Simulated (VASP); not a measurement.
# EuMn2P2 (P-3m1) in VASP: a series of runs, part 2 of 2

VASP 6.6.1.

### Step 3. Single point, PBEsol, collinear spin, ferromagnetic start

INCAR

```
PREC     = Accurate       # precision mode
ENCUT    = 600            # plane-wave cutoff, eV
EDIFF    = 1E-6           # SCF threshold, eV
ISMEAR   = 0              # smearing method
SIGMA    = 0.1            # smearing width, eV
LREAL    = False          # projectors in reciprocal space
LASPH    = True           # aspherical terms in the spheres
NELM     = 200            # most SCF steps
ALGO     = Normal         # electronic algorithm
ISIF     = 2              # what is computed and relaxed
LWAVE    = False          # write WAVECAR
LCHARG   = False          # write CHGCAR
ISPIN    = 2              # spin polarisation
MAGMOM   = 7.32 3.68 3.68 0 0 # initial moments
LORBIT   = 11             # projections on sites
LMAXMIX  = 6              # l up to which the mixer works
GGA      = PS             # functional
NBANDS   = 38             # bands
GGA_COMPAT= False
```

KPOINTS

```
Automatic mesh
0
Gamma
  6 6 4
```

POSCAR

```
EuMn2P2
1.0
    3.7473456563     -0.0000000026      0.0000000000
   -1.8736728259      3.2452965364      0.0000000000
    0.0000000000      0.0000000000      6.7271916979
Eu Mn P
1 2 2
Direct
    0.0000000000      0.0000000000      0.0000000000
    0.3333333333      0.6666666667      0.6155803601
    0.6666666667      0.3333333333      0.3844196399
    0.3333333333      0.6666666667      0.2827388899
    0.6666666667      0.3333333333      0.7172611101
```

Potentials or basis: VASP PAW PBE potentials, release 64 (Eu, Mn_pv, P).

Run with:

```sh
> cat potpaw_PBE.64/Eu/POTCAR potpaw_PBE.64/Mn_pv/POTCAR potpaw_PBE.64/P/POTCAR > POTCAR
> mpirun -np 1 vasp_std > vasp.out
```

OUTCAR:

```text
PREC = Accurate
   ENCUT = 600
   EDIFF = 1E-6
   ISMEAR = 0
   LREAL = False
   LASPH = True
   NELM = 200
   ISIF = 2
   ISPIN = 2
   LORBIT = 11
   GGA = PS

 ion  position               nearest neighbor table
   1  0.000  0.000  0.000-   4 2.88   5 2.88   4 2.88   5 2.88   5 2.88   4 2.88
   2  0.333  0.667  0.616-   4 2.24   5 2.27   5 2.27   5 2.27   3 2.66   3 2.66   3 2.66
   3  0.667  0.333  0.384-   5 2.24   4 2.27   4 2.27   4 2.27   2 2.66   2 2.66   2 2.66
   4  0.333  0.667  0.283-   2 2.24   3 2.27   3 2.27   3 2.27   1 2.88   1 2.88   1 2.88
   5  0.667  0.333  0.717-   3 2.24   2 2.27   2 2.27   2 2.27   1 2.88   1 2.88   1 2.88

  LATTYP: Found a hexagonal cell.
 ALAT       =     3.7473456563
 C/A-ratio  =     1.7951884654

  Lattice vectors:

 A1 = (   3.7473456563,  -0.0000000026,   0.0000000000)
 A2 = (  -1.8736728259,   3.2452965364,   0.0000000000)
 A3 = (   0.0000000000,   0.0000000000,   6.7271916979)

Analysis of symmetry for initial positions (statically):
=====================================================================
 Subroutine PRICEL returns:
 Original cell was already a primitive cell.

 Routine SETGRP: Setting up the symmetry group for a
 hexagonal supercell.

 Subroutine GETGRP returns: Found 12 space group operations
 (whereof 12 operations were pure point group operations)
 out of a pool of 24 trial point group operations.

The static configuration has the point symmetry D_3d.

Analysis of symmetry for dynamics (positions and initial velocities):
=====================================================================
 Subroutine PRICEL returns:
 Original cell was already a primitive cell.

 Routine SETGRP: Setting up the symmetry group for a
 hexagonal supercell.

 Subroutine GETGRP returns: Found 12 space group operations
 (whereof 12 operations were pure point group operations)
 out of a pool of 24 trial point group operations.

The dynamic configuration has the point symmetry D_3d.

Analysis of structural, dynamic, and magnetic symmetry:
=====================================================================
 Subroutine PRICEL returns:
 Original cell was already a primitive cell.

 Routine SETGRP: Setting up the symmetry group for a
 hexagonal supercell.

 Subroutine GETGRP returns: Found 12 space group operations
 (whereof 12 operations were pure point group operations)
 out of a pool of 24 trial point group operations.

The overall configuration has the point symmetry D_3d.

 Subroutine INISYM returns: Found 12 space group operations
 (whereof 12 operations are pure point group operations),
 and found     1 'primitive' translations

----------------------------------------------------------------------------------------

                                     Primitive cell

  volume of cell :      81.8110

  direct lattice vectors                    reciprocal lattice vectors
     3.747345656 -0.000000003  0.000000000     0.266855554  0.154069126  0.000000000
    -1.873672826  3.245296536  0.000000000     0.000000000  0.308138252  0.000000000
     0.000000000  0.000000000  6.727191698     0.000000000  0.000000000  0.148650439

[... 91 lines left out ...]
   NSW    =      0    number of steps for IOM
   IBRION =     -1    ionic relax: 0-MD 1-quasi-New 2-CG
   NFREE  =      0    steps in history (QN), initial steepest desc. (CG)
   ISIF   =      2    stress and relaxation
   ISYM   =      2    0-nonsym 1-usesym 2-fastsym
   POTIM  = 0.5000    time-step for ionic-motion
   TEBEG  =    0.0;   TEEND  =   0.0 temperature during run
   PSTRESS=    0.0 pullay stress
   NELECT =      53.0000    total number of electrons
   NUPDOWN=      -1.0000    fix difference up-down
   EMIN   =  10.00;   EMAX   =-10.00  energy-range for DOS
   EFERMI =   0.00;   METHOD = LEGACY
   ISMEAR =     0;   SIGMA  =   0.10  broadening in eV -4-tet -1-fermi 0-gaus
   EFERMI_NEDOS =   21; number of points for ismear=-14 and -15
   IALGO  =     38    algorithm
   IMIX   =      4    mixing-type and parameters
     AMIX     =   0.40;   BMIX     =  1.00
     AMIX_MAG =   1.60;   BMIX_MAG =  1.00
  volume/ion in A,a.u.               =      16.36       110.42
  Fermi-wavevector in a.u.,A,eV,Ry     =   1.416542  2.676876 27.301333  2.006591
  Thomas-Fermi vector in A             =   2.537866
   LORBIT       =     11    0 simple, 1 ext, 2 COOP (PROOUT), +10 PAW based schemes
   GGA     = PS    functional components
   LHFCALC =     F    Hartree Fock is set to
   AEXX    =    0.0000 exact exchange contribution
   IVDW    =     0    specifies the selected vdW correction
   LEPSILON=     F    determine dielectric tensor
   LRPA    =     F    only Hartree local field effects (RPA)
 spin polarized calculation
 Gauss-broadening in eV      SIGMA  =   0.10
  energy-cutoff  :      600.00
  volume of cell :       81.81
 maximum number of plane-waves:      2774
 NGX is ok and might be reduce to    30
   NGX = 15   NGY = 15   NGZ = 27

 number of electron      52.9999971 magnetization       9.9512228

 number of electron      52.9999971 magnetization      10.3637387

 Free energy of the ion-electron system (eV)
  ---------------------------------------------------
  ext. energy  EPLUGINS =         0.00000000
  ---------------------------------------------------
  free energy    TOTEN  =       -46.64855016 eV

  energy without entropy =      -46.62718950  energy(sigma->0) =      -46.63786983

 E-fermi :   6.8548     XC(G=0): -11.6627

 val. band max:        6.8475644018   @ k =   0.3333   0.1667   0.2500
 cond. band min:       6.8607117188   @ k =  -0.1667   0.5000   0.2500
 fundamental gap:      0.0131473170
 Fermi energy:         6.8547752158

 spin component 1

 k-point     1 :       0.0000    0.0000    0.0000
  band No.  band energies     occupation
      1     -41.8987      1.00000
      2     -41.8987      1.00000
      3     -41.8185      1.00000
      4     -41.8185      1.00000
      5     -41.6526      1.00000
      6     -41.5726      1.00000
[... 973 lines left out ...]
     37      10.2279      0.00000
     38      11.6483      0.00000
 Fermi energy:         6.8547752158

 spin component 2

 k-point     1 :       0.0000    0.0000    0.0000
  band No.  band energies     occupation
      1     -39.9020      1.00000
      2     -39.8957      1.00000
      3     -39.8957      1.00000
      4     -39.8159      1.00000
      5     -39.8082      1.00000
      6     -39.8082      1.00000
[... 973 lines left out ...]
     37      11.7789      0.00000
     38      12.9230      0.00000

------------------------ aborting loop because EDIFF is reached ----------------------------------------

  FORCE on cell =-STRESS in cart. coord.  units (eV):
  Direction    XX          YY          ZZ          XY          YZ          ZX
  --------------------------------------------------------------------------------------
  -------------------------------------------------------------------------------------
  Total        0.0567106      0.0567106      0.0634770     -0.0000000      0.0000000     -0.0000000
  in kB        1.1106135      1.1106135      1.2431266     -0.0000000      0.0000000     -0.0000000
  external PRESSURE =       1.1547845 kB  Pullay stress =       0.0000000 kB

 VOLUME and BASIS-vectors are now :
 -----------------------------------------------------------------------------
  energy-cutoff  :      600.00
  volume of cell :       81.81
      direct lattice vectors                 reciprocal lattice vectors
     3.747345656 -0.000000003  0.000000000     0.266855554  0.154069126  0.000000000
    -1.873672826  3.245296536  0.000000000     0.000000000  0.308138252  0.000000000
     0.000000000  0.000000000  6.727191698     0.000000000  0.000000000  0.148650439

 POSITION                                       TOTAL-FORCE (eV/Angst)
 -----------------------------------------------------------------------------------
      0.00000      0.00000      0.00000        -0.000000      0.000000     -0.000000
      0.00000      2.16353      4.14113         0.000000     -0.000000      0.041846
      1.87367      1.08177      2.58606        -0.000000      0.000000     -0.041846
      0.00000      2.16353      1.90204         0.000000     -0.000000     -0.028353
      1.87367      1.08177      4.82515        -0.000000      0.000000      0.028353
 -----------------------------------------------------------------------------------
    total drift:                               -0.000000      0.000000     -0.000000

  FREE ENERGIE OF THE ION-ELECTRON SYSTEM (eV)
  ---------------------------------------------------
  free  energy   TOTEN  =       -46.6485501578 eV

  energy  without entropy=      -46.6271894993  energy(sigma->0) =      -46.63786983

 total charge

# of ion       s       p       d       f       tot
--------------------------------------------------
    1        2.038   5.720   0.529   6.458  14.745
    2        0.344   6.349   5.224   0.000  11.918
    3        0.344   6.349   5.224   0.000  11.918
    4        1.021   1.534   0.000   0.000   2.555
    5        1.021   1.534   0.000   0.000   2.555
--------------------------------------------------
tot          4.768  21.487  10.977   6.458  43.691

 magnetization (x)

# of ion       s       p       d       f       tot
--------------------------------------------------
    1       -0.009  -0.092   0.097   6.405   6.401
    2        0.011   0.018   1.810   0.000   1.838
    3        0.011   0.018   1.810   0.000   1.838
    4       -0.011  -0.092   0.000   0.000  -0.103
    5       -0.011  -0.092   0.000   0.000  -0.103
--------------------------------------------------
tot         -0.011  -0.239   3.716   6.405   9.871
```

Wall time 11 min (1 thread of Intel Xeon Platinum 8259CL at 2.50GHz (Skylake/Cascade Lake), shared host); peak memory 0.36 GiB.

What came out:

```yaml
Free_energy: -46.6486 eV
Pressure: 0.1 GPa
Largest_force: 0.042 eV/Å
Net_moment: 10.36 μB per cell
Site_moments: Eu +6.40; Mn +1.84; P -0.10 μB
Valence_electrons_inside_the_program's_atomic_spheres: Eu 14.74; Mn 11.92; P 2.56
```

Forces on the atoms (eV/Å):
```
Eu   0.000  0.000  0.000
Mn   0.000  0.000  0.042
Mn   0.000  0.000 -0.042
P    0.000  0.000 -0.028
P    0.000  0.000  0.028
```

Caveat: the PAW data sets were made with another functional, which shifts forces and pressure a little; spin-orbit coupling is left out, which moves the levels of the heavy elements; semilocal functionals describe open f shells poorly, which spoils levels, moments and volumes; the run started ferromagnetic, and an antiferromagnetic order may lie lower in energy.

### Step 4. Against experiment

Step 3. Measured gap of EuMn2P2: 0.2 eV (from transport; “Magnetic phase crossover in strongly correlated EuMn2P2”, 2022, arxiv:2209.01707). This calculation gives 0.00 eV (-0.20 eV). Spin-orbit coupling on Eu is left out. The value is that of PBEsol on a finite k mesh, which can miss the band edges, without temperature or zero-point motion. Semilocal functionals fall short of measured gaps as a rule. The run's magnetic order (collinear spin, ferromagnetic start) needn't be the measured crystal's.
